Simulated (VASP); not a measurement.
# SbAs2N with LDA: from relaxation to properties

Aim: relax SbAs2N, then compute properties on the relaxed cell. The steps: rough relaxation of the start cell, relaxing cell and atoms (LDA), single point with fields (LDA), band structure (LDA), total and projected DOS (LDA), band structure (r2SCAN) and core-level energies (LDA). The cell is invented: it takes the structure of a Materials Project entry for SbAs (space group 160 there), with some of its atoms replaced by other elements, volume scaled by an estimate. It may not be a known or stable phase.

Main program and level: VASP 6.6.1; LDA; plane waves and PAW (Sb, As, N), in the first sound run; inputs show where later runs differ.

Most raw output is cut from this account.

**1. The structure**

Before any relaxation, the start is as follows. It takes space group Pm (No. 6, monoclinic). Conventional cell: a = 4.102 Å, b = 3.794 Å, c = 5.588 Å, α = 90.00°, β = 96.10°, γ = 90.00°. Sb has 6 As at 2.55 to 3.08 Å nearest. As has 4 Sb at 2.55 to 3.08 Å and 2 N at 2.55 to 3.08 Å nearest. As has 4 N at 2.55 to 3.08 Å and 2 Sb at 2.55 to 3.08 Å nearest. N has 3 As at 2.55 Å nearest. It derives from SbAs. it takes the structure of a Materials Project entry for SbAs (space group 160 there), with some of its atoms replaced by other elements, volume scaled by an estimate. Farther neighbours and most contacts between anions are not listed.

As a file:

```
Sb As N
1.0
     4.10234    0.00000    0.00000
     0.00000    3.79409    0.00000
    -0.59332    0.00000    5.55628
Sb As N
1 2 1
Direct
  0.45820 0.00000 0.77090
  0.04180 0.50000 0.72910
  0.54180 0.00000 0.22910
  0.95820 0.50000 0.27090
```

**2. Rough relaxation of the start cell**

The start is only an estimate, so a cheap relaxation brings it near a minimum before any careful run. LDA, the lowest rung, knows the local density alone.

File INCAR:

```
SYSTEM = SbAs2N
PREC = Normal
ENCUT = 520
EDIFF = 1E-05
NELM = 60
ISMEAR = -1
SIGMA = 0.05
LREAL = .FALSE.
ALGO = Fast
GGA = CA
NBANDS = 16
LORBIT = 11
LWAVE = .FALSE.
LCHARG = .FALSE.
KPAR = 2
IBRION = 2
NSW = 40
ISIF = 3
EDIFFG = -0.04
```

File POSCAR:

```
SbAs2N
1.0
    4.1023360000      0.0000000000      0.0000000000
    0.0000000000      3.7940930000      0.0000000000
   -0.5933240000      0.0000000000      5.5562820000
Sb As N
1 2 1
Direct
    0.4581968200      0.0000000000      0.7709015900
    0.0417991800      0.5000000000      0.7291004100
    0.5417991800      0.0000000000      0.2291004100
    0.9581968200      0.5000000000      0.2709015900
```

File KPOINTS:

```
Automatic mesh
0
Gamma
4 4 3
0 0 0
```

PAW data sets: Sb, As and N (LDA family, release 64).

Run with:

```sh
$ mpirun -np 2 vasp_std
```

It took 56 s on 2 MPI ranks of Intel Xeon 6975P-C (Granite Rapids), shared host; peak memory 0.32 GiB.

The relaxation used up its NSW steps before forces and stress met EDIFFG.

The next step goes on from the cell that it reached.

**3. Relaxing cell and atoms (LDA)**

Properties are meant for the cell that this level of theory prefers, so cell and atoms are relaxed first (ISIF = 3) until forces and stress are small; EDIFFG sets the threshold.

File INCAR:

```
SYSTEM = SbAs2N
PREC = Accurate
ENCUT = 520
EDIFF = 1E-06
NELM = 100
ISMEAR = -1
SIGMA = 0.05
LREAL = .FALSE.
ALGO = Normal
GGA = CA
NBANDS = 16
LORBIT = 11
LWAVE = .FALSE.
LCHARG = .FALSE.
KPAR = 2
IBRION = 2
NSW = 60
ISIF = 3
EDIFFG = -0.01
```

File POSCAR:

```
SbAs2N
1.0
    4.3343076493      0.0000000000     -0.6495982218
    0.0000000000      3.5071096480      0.0000000000
   -1.4613725850      0.0000000000      5.5230954682
Sb As N
1 2 1
Direct
    0.5588013981      0.0000000000      0.7523771709
    0.0646491091      0.5000000000      0.6781237361
    0.5684810826      0.0000000000      0.2393998198
    0.8080604101      0.5000000000      0.3301032732
```

File KPOINTS:

```
Automatic mesh
0
Gamma
7 8 5
0 0 0
```

Run with:

```sh
$ mpirun -np 2 vasp_std
```

The job ended after 3.8 min (2 MPI ranks; peak memory 0.54 GiB).

The k-mesh is coarse for a metal. The run keeps the 2 symmetry operations of its start, so it cannot find a distortion of lower symmetry.

Step by step (22 of 28):

```
step  energy less that of the first step (eV)  largest force (eV/Å)  pressure (GPa)  volume (Å³)
   1                                   0.0000                0.2872            0.84        80.63
   2                                  -0.0079                0.2264           -0.73        81.87
   4                                  -0.0141                0.1219           -0.17        81.58
   5                                  -0.0144                0.1912           -0.06        81.54
   6                                  -0.0164                0.1297            0.07        81.40
   7                                  -0.0165                0.1393            0.11        81.36
   9                                  -0.0209                0.0943           -0.07        81.44
  10                                  -0.0227                0.0611           -0.19        81.34
  11                                  -0.0235                0.0997           -0.32        81.24
  13                                  -0.0251                0.1188            0.23        80.56
  14                                  -0.0264                0.0995            0.24        80.40
  15                                  -0.0285                0.0606            0.25        79.90
  16                                  -0.0287                0.0486            0.26        79.69
  18                                  -0.0292                0.0503           -0.13        79.98
  19                                  -0.0296                0.0485           -0.04        79.96
  20                                  -0.0297                0.0720            0.02        79.95
  22                                  -0.0299                0.0363           -0.01        79.97
  23                                  -0.0300                0.0188           -0.01        79.96
  24                                  -0.0301                0.0211           -0.02        79.96
  25                                  -0.0301                0.0158            0.00        79.93
  27                                  -0.0301                0.0232           -0.05        79.89
  28                                  -0.0302                0.0041           -0.01        79.87
```

```
     cell as run  before   after  change
           a (Å)   4.383   4.318  -1.5 %
           b (Å)   3.507   3.545  +1.1 %
           c (Å)   5.713   5.840  +2.2 %
           β (°)  113.34  116.67  +2.9 %
volume (Å³/atom)   20.16   19.97  -0.9 %
```

The atoms that moved most (Å, as changes of fractional coordinates times the final cell):

```
atom      dx     dy      dz  length
 As3  -0.118  0.000  -0.025   0.120
 Sb1   0.092  0.000   0.063   0.112
 As2   0.102  0.000  -0.038   0.108
  N4  -0.076  0.000   0.000   0.076
```

The relaxed structure:

```xyz
4
Lattice="4.2433 0.0000 -0.7993 0.0000 3.5446 0.0000 -1.6101 0.0000 5.6138" Properties=species:S:1:pos:R:3 pbc="T T T"
Sb    1.2518    0.0000    3.8402
As   -0.7158    1.7723    3.7175
As    1.9090    0.0000    0.8644
N     2.8214    1.7723    1.2068
```

Numbers from this step:

```yaml
electrons: 20
bands: 16
irreducible_k_points: 90
symmetry_operations: 2
free_energy_toten: -22.72 eV
energy_at_zero_smearing: -22.72 eV
fermi_energy: 5.892 eV
pressure: -0.01268 GPa
metallic: yes
scf_cycles_over_all_ionic_steps: 150
```

It ends with a largest force of 0.004 eV/Å and a pressure of -0.01 GPa.

**4. Single point with fields (LDA)**

The relaxed cell gets a fresh self-consistent run, on a basis set for its own volume, to fix the density and to check the remaining stress.

INCAR: that of step 3 with these lines changed.

```diff
@@ -13,7 +13,5 @@
 LWAVE = .FALSE.
-LCHARG = .FALSE.
-KPAR = 2
-IBRION = 2
-NSW = 60
-ISIF = 3
-EDIFFG = -0.01
+LCHARG = .TRUE.
+ISIF = 2
+LELF = .TRUE.
+LVHAR = .TRUE.
```

File POSCAR:

```
SbAs2N
1.0
    4.2432892473      0.0000000000     -0.7993069669
    0.0000000000      3.5446430300      0.0000000000
   -1.6100582634      0.0000000000      5.6137522406
Sb As N
1 2 1
Direct
    0.5862297837      0.0000000000      0.7675427822
    0.0873000564      0.5000000000      0.6746475098
    0.5373421872      0.0000000000      0.2304842762
    0.7891199726      0.5000000000      0.3273294318
```

KPOINTS is that of step 3.

Run with:

```sh
$ mpirun -np 2 vasp_std
```

It took 20 s on 2 MPI ranks; peak memory 0.42 GiB; 38 s of CPU time.

This step gave:

```yaml
scf_cycles: 13
pressure: 0.004664 GPa
```

Valence electrons inside each PAW sphere by angular momentum. Sphere charges, by row:

```
atom  s (e)  p (e)  d (e)  tot (e)
 Sb1  1.222  1.169  0.057    2.448
 As2  1.281  1.427  0.096    2.804
 As3  1.317  1.247  0.083    2.647
  N4  1.265   2.34      0    3.605
```

Valence density in the ac plane at fractional y = 0.000, with atoms of Sb and As within 0.2 Å of it. It is the smooth field of the valence electrons, not physical close to the nuclei.

Ten even steps from '_' (-0.27 e/Å³) to '@' (0.62 e/Å³), each cell a mean:
```
==----====++++**######**++==
==----====++**####**####**==
==----====++****==--++##**==
==--====++****::__..++##++==
======++****++..__--****++==
======++****++====**##++====
======++******####**++======
--======++********++++====--
------====++++++++++======--
--------====++++****++++==--
--------====**##%%%%##++==--
--------==**%%@@@@%%%%**==--
------==++%%@@**==##%%**==--
------==##@@##::::####++==--
----==++%%@@##==**%%**++----
----==++%%@@@@@@@@##++==----
----==++##%%@@@@%%**++====--
----====++**####******++====
```
Columns run along a (4.3 Å), rows up along c (5.8 Å). Atoms in or near the plane, at fractional coordinates: Sb at (0.59, 0.77), As at (0.54, 0.23).

Electrostatic potential energy in the ac plane at fractional y = 0.000, with atoms of Sb and As within 0.2 Å of it. With pseudopotentials it is smooth inside the atoms' cores, unlike the true potential.

Ten even steps from '0' (-84 eV) to '9' (4 eV), each cell a mean:
```
99999999877899
99999986423689
99999862001489
99999720001589
99998510003799
99998410026999
99998644579999
99999888899999
99999999999999
99999999999999
99999998778999
99999985446899
99999744545899
99998547646899
99998445458999
99998544589999
99998777899999
99999999999999
```
Columns run along a (4.3 Å; values clipped at the 3rd and 97th percentile), rows up along c (5.8 Å). Atoms in or near the plane, at fractional coordinates: Sb at (0.59, 0.77), As at (0.54, 0.23).

ELF in the ac plane at fractional y = 0.000, with atoms of Sb and As within 0.2 Å of it. It is the smooth field of the valence electrons, not physical close to the nuclei.

Values, 18 rows by 14 columns, each cell a mean:
```
0.21 0.10 0.13 0.24 0.35 0.45 0.55 0.69 0.79 0.84 0.86 0.86 0.80 0.58
0.20 0.08 0.07 0.10 0.18 0.35 0.55 0.75 0.82 0.85 0.87 0.88 0.82 0.59
0.15 0.07 0.06 0.10 0.21 0.42 0.62 0.74 0.76 0.78 0.83 0.86 0.78 0.52
0.11 0.08 0.10 0.19 0.35 0.54 0.65 0.65 0.64 0.71 0.81 0.83 0.68 0.36
0.10 0.11 0.17 0.30 0.48 0.63 0.67 0.65 0.67 0.75 0.81 0.77 0.51 0.22
0.11 0.15 0.24 0.40 0.57 0.68 0.73 0.75 0.79 0.83 0.80 0.64 0.32 0.14
0.11 0.16 0.28 0.44 0.60 0.72 0.79 0.84 0.85 0.79 0.64 0.37 0.16 0.10
0.10 0.14 0.25 0.40 0.57 0.70 0.77 0.79 0.74 0.61 0.41 0.22 0.11 0.08
0.07 0.10 0.17 0.30 0.45 0.57 0.62 0.61 0.56 0.47 0.35 0.22 0.12 0.08
0.05 0.05 0.08 0.16 0.26 0.38 0.50 0.62 0.67 0.66 0.56 0.40 0.21 0.10
0.05 0.03 0.05 0.12 0.27 0.52 0.71 0.83 0.84 0.80 0.70 0.54 0.30 0.13
0.04 0.03 0.05 0.21 0.53 0.80 0.89 0.90 0.85 0.79 0.73 0.60 0.35 0.15
0.04 0.03 0.15 0.53 0.84 0.92 0.92 0.81 0.70 0.69 0.70 0.58 0.32 0.13
0.03 0.07 0.36 0.77 0.92 0.94 0.88 0.70 0.61 0.68 0.68 0.52 0.26 0.10
0.05 0.13 0.53 0.87 0.94 0.94 0.87 0.75 0.73 0.75 0.66 0.43 0.20 0.08
0.08 0.18 0.59 0.88 0.94 0.93 0.90 0.87 0.85 0.77 0.59 0.39 0.23 0.13
0.13 0.18 0.51 0.81 0.90 0.91 0.89 0.86 0.80 0.71 0.61 0.53 0.43 0.27
0.17 0.14 0.33 0.60 0.74 0.77 0.76 0.74 0.74 0.74 0.76 0.76 0.67 0.45
```
Columns run along a (4.3 Å), rows up along c (5.8 Å). Atoms in or near the plane, at fractional coordinates: Sb at (0.59, 0.77), As at (0.54, 0.23).

In this run the pressure is 0.00 GPa, small enough to go on.

**5. Band structure (LDA)**

Levels along the symmetry lines show where the bands peak and cross; KPOINTS_OPT computes them in the converged potential.

File INCAR:

```
SYSTEM = SbAs2N
PREC = Accurate
ENCUT = 520
EDIFF = 1E-06
NELM = 100
ISMEAR = -1
SIGMA = 0.05
LREAL = .FALSE.
ALGO = Normal
GGA = CA
NBANDS = 24
LORBIT = 11
LWAVE = .FALSE.
LCHARG = .FALSE.
KPAR = 2
```

POSCAR is that of step 4.

KPOINTS is that of step 4.

File KPOINTS_OPT:

```
Line mode
16
Line-mode
Reciprocal
  0.00000000   0.00000000   0.00000000 GAMMA
  0.00000000   0.00000000  -0.50000000 Y

  0.00000000   0.00000000  -0.50000000 Y
 -0.41835353   0.00000000  -0.24601664 H

 -0.41835353   0.00000000  -0.24601664 H
 -0.50000000   0.00000000   0.00000000 C

 -0.50000000   0.00000000   0.00000000 C
 -0.50000000  -0.50000000   0.00000000 E

 -0.50000000  -0.50000000   0.00000000 E
 -0.58164647  -0.50000000   0.24601664 M1

 -0.58164647  -0.50000000   0.24601664 M1
 -0.50000000  -0.50000000   0.50000000 A

 -0.50000000  -0.50000000   0.50000000 A
 -0.50000000   0.00000000   0.50000000 X

 -0.50000000   0.00000000   0.50000000 X
 -0.58164647   0.00000000   0.24601664 H1

 -0.41835353  -0.50000000  -0.24601664 M
  0.00000000  -0.50000000  -0.50000000 D

  0.00000000  -0.50000000  -0.50000000 D
  0.00000000  -0.50000000   0.00000000 Z

  0.00000000   0.00000000  -0.50000000 Y
  0.00000000  -0.50000000  -0.50000000 D
```

Run with:

```sh
$ mpirun -np 2 vasp_std
```

It took 53 s on 2 MPI ranks; peak memory 0.73 GiB.

Spin-orbit coupling is off here; with elements this heavy it splits and shifts levels by tenths of an eV or more.

Numbers from this step:

```yaml
bands: 24
pressure: -2.36e-4 GPa
```

Electronic bands along the path, in eV, zero at the Fermi level; # counts the bands kept:

```
          point     #5     #6     #7     #8     #9   #10   #11   #12
              Γ  -3.90  -2.43  -1.03  -0.99  -0.33  3.37  3.82  4.04
0.47 of the way  -3.98  -2.48  -1.24  -0.98   0.04  2.06  4.13  4.19
              Y  -3.88  -2.46  -1.53  -0.53   0.07  0.88  3.65  4.62
0.47 of the way  -3.59  -2.07  -1.26  -0.36  -0.18  1.66  3.67  3.87
              H  -3.79  -1.18  -0.53  -0.53   0.77  2.41  2.84  3.34
0.47 of the way  -4.09  -1.17  -0.52  -0.39   1.30  2.33  2.59  3.54
              C  -4.22  -1.18  -0.51  -0.32   1.62  2.30  2.33  3.71
0.53 of the way  -4.67  -2.99  -1.87  -1.37   1.88  2.25  3.62  5.16
              E  -4.50  -4.00  -2.86  -1.82   1.03  3.43  4.80  5.08
0.47 of the way  -4.58  -3.79  -2.76  -1.89   1.14  3.39  4.48  4.74
             M1  -4.80  -3.20  -2.46  -2.01   1.49  2.70  3.95  4.48
0.47 of the way  -5.31  -3.48  -2.11  -1.72   1.32  2.69  3.97  4.25
              A  -5.17  -4.21  -1.91  -0.67   0.01  3.58  3.97  4.38
0.47 of the way  -3.84  -2.60  -2.47  -0.80   0.78  1.56  3.81  4.54
              X  -2.56  -1.92  -0.72   0.00   0.51  2.02  2.30  3.32
0.47 of the way  -2.94  -1.44  -0.82  -0.17   0.55  2.14  2.61  3.31
             H1  -3.79  -1.18  -0.53  -0.53   0.77  2.41  2.84  3.34
      jump to M  -4.80  -3.20  -2.46  -2.01   1.49  2.70  3.95  4.48
0.47 of the way  -4.10  -2.19  -1.99  -1.21   0.64  1.54  3.00  3.07
              D  -3.32  -1.43  -1.18  -0.38  -0.13  0.33  1.13  1.62
0.53 of the way  -3.43  -2.62  -1.23  -0.99   0.17  0.75  1.93  3.34
              Z  -3.46  -2.89  -1.32  -0.72  -0.01  0.52  3.22  4.01
      jump to Y  -3.88  -2.46  -1.53  -0.53   0.07  0.88  3.65  4.62
0.53 of the way  -3.63  -2.19  -1.87  -0.12   0.55  2.00  2.28  2.70
              D  -3.32  -1.43  -1.18  -0.38  -0.13  0.33  1.13  1.62
```

Of the projections kept (Sb, As, N), the largest for each band there; the rest of the weight can lie on other orbitals:

```
point       #5       #6       #7       #8       #9      #10      #11      #12
    Γ  As 0.60   N 0.59   N 0.61  As 0.56  As 0.88  As 0.58  As 0.64  As 0.68
    Y  As 0.56   N 0.38  As 0.62  As 0.78  Sb 0.45  As 0.69  As 0.50  As 0.51
    H  As 0.46  As 0.52   N 0.45  As 0.70  As 0.60  Sb 0.67  As 0.54  As 0.52
    C   N 0.48  As 0.52  As 0.74   N 0.49  As 0.61  Sb 0.71  As 0.52  As 0.45
    E   N 0.51  As 0.60   N 0.74  As 0.51  As 0.70  As 0.61   N 0.61  As 0.38
   M1  As 0.49  As 0.52   N 0.72  As 0.56  As 0.62  As 0.47  As 0.51  As 0.43
```

There is no gap at this level.

**6. Total and projected DOS (LDA)**

A density of states needs more k-points than a total energy; ISMEAR = -5 takes tetrahedra, and LORBIT projects the states on the PAW spheres. The mesh is finer than in the run before.

INCAR: that of step 5 with these lines changed.

```diff
@@ -5,3 +5,3 @@
 NELM = 100
-ISMEAR = -1
+ISMEAR = -5
 SIGMA = 0.05
@@ -15 +15,2 @@
 KPAR = 2
+NEDOS = 2001
```

POSCAR is that of step 5.

File KPOINTS:

```
Automatic mesh
0
Gamma
10 11 8
0 0 0
```

Run with:

```sh
$ mpirun -np 2 vasp_std
```

The job ended after 70 s (2 MPI ranks; peak memory 1 GiB).

On this mesh force components of up to 0.09 eV/Å appear, so the relaxed positions are not converged with the sampling. With tetrahedra the forces and stress of a metal are not exact derivatives of the energy.

Numbers from this step:

```yaml
irreducible_k_points: 252
free_energy_toten: -22.69 eV
fermi_energy: 5.836 eV
pressure: 0.06087 GPa
dos_at_the_fermi_level: 0.7510 states/eV/cell
```

The density of states has structure finer than the step of the table below, so its rows give means over 1 eV, whole bins alone (the curve runs from -12.0 to 7.74 eV). Peaks (eV: height): total -11.9: 2.82, -5.6: 2.91, -5.4: 3.01, 4.2: 2.81; As p -5.6: 0.590, -5.4: 0.614, 4.1: 0.599, 5.5: 0.576; N p -5.4: 0.742, -4.6: 0.415, -3.5: 0.406, -2.4: 0.573; Sb p -1.4: 0.304, -0.6: 0.276, 4.2: 0.278, 5.5: 0.320; As s -11.9: 1.26, -10.4: 0.816.

States under -12.0 eV and over 7.7 eV are left out. Density of states against energy, zero at the Fermi level; means over each step; 7 of 9 lines; values in states/eV/cell:

```
energy (eV)  total    As p     N p     Sb p    As s    Sb s     As d
        -11  0.658  0.0272  0.0355   0.0109   0.243  0.0551  0.00235
        -10   1.28  0.0649  0.0724   0.0147   0.399   0.175  0.00606
         -9   1.04  0.0576  0.0378   0.0136   0.181   0.308  0.00615
         -8  0.683  0.0446  0.0381   0.0128   0.149   0.151  0.00400
         -7  0.337  0.0274  0.0298  0.00843  0.0685  0.0585  0.00216
         -6   1.70   0.349   0.330   0.0873  0.0604  0.0346   0.0141
         -5   2.00   0.393   0.372    0.130  0.0681  0.0466   0.0183
         -4   1.72   0.337   0.290    0.113  0.0699  0.0469   0.0160
         -3   1.79   0.338   0.297    0.165  0.0628  0.0379   0.0227
         -2   2.04   0.364   0.350    0.234  0.0564  0.0336   0.0294
         -1   1.97   0.379   0.281    0.256  0.0559  0.0285   0.0285
          0   1.21   0.262   0.132    0.137  0.0456  0.0184   0.0184
          1   1.67   0.384   0.119    0.160  0.0678  0.0380   0.0336
          2   1.71   0.370   0.115    0.202  0.0590  0.0336   0.0440
          3   2.06   0.458   0.171    0.243  0.0604  0.0302   0.0632
          4   2.39   0.509   0.277    0.231  0.0651  0.0269   0.0882
          5   2.27   0.480   0.256    0.225  0.0412  0.0191   0.0982
          6   1.83   0.350   0.171    0.202  0.0188  0.0144   0.0873
          7   1.85   0.217  0.0975   0.0893  0.0238  0.0112    0.113
```

Force by atom:

```
atom  x (eV/Å)  y (eV/Å)  z (eV/Å)   size
 Sb1    -0.024     0.000     0.076  0.080
 As2     0.021     0.000     0.018  0.028
 As3     0.070     0.000    -0.093  0.116
  N4    -0.066     0.000    -0.002  0.066
```

The finer mesh and the other smearing move the Fermi level by -0.06 eV from the 7×8×5 run, one measure of the sampling error in the zero of the bands above. Of the states within 0.3 eV of the Fermi level, the largest shares in the PAW spheres are As p 22 %, N p 11 % and Sb p 11 %. The rest lies in smaller channels or between the spheres.

(Part 1 of 2 ends here.)

[Lines on the potential files, build, host, timing and source positions are cut from VASP's logs without a mark.]

[Logs are printed without paths, hosts, clocks, repeated set-up lines and the standing remarks that a program may print on its own settings, such as how far it seeks lower states.]

[Hosts, paths, dates, database ids (printed as entryN), source tags and the programs' standing remarks are cut or masked in the printed files.]

[A measured line is paired with the nearest computed mode of its activity, which favours agreement.]

[In band tables of VASP the shares of atoms and orbitals are scaled to a sum of 1 inside the atoms' spheres.]
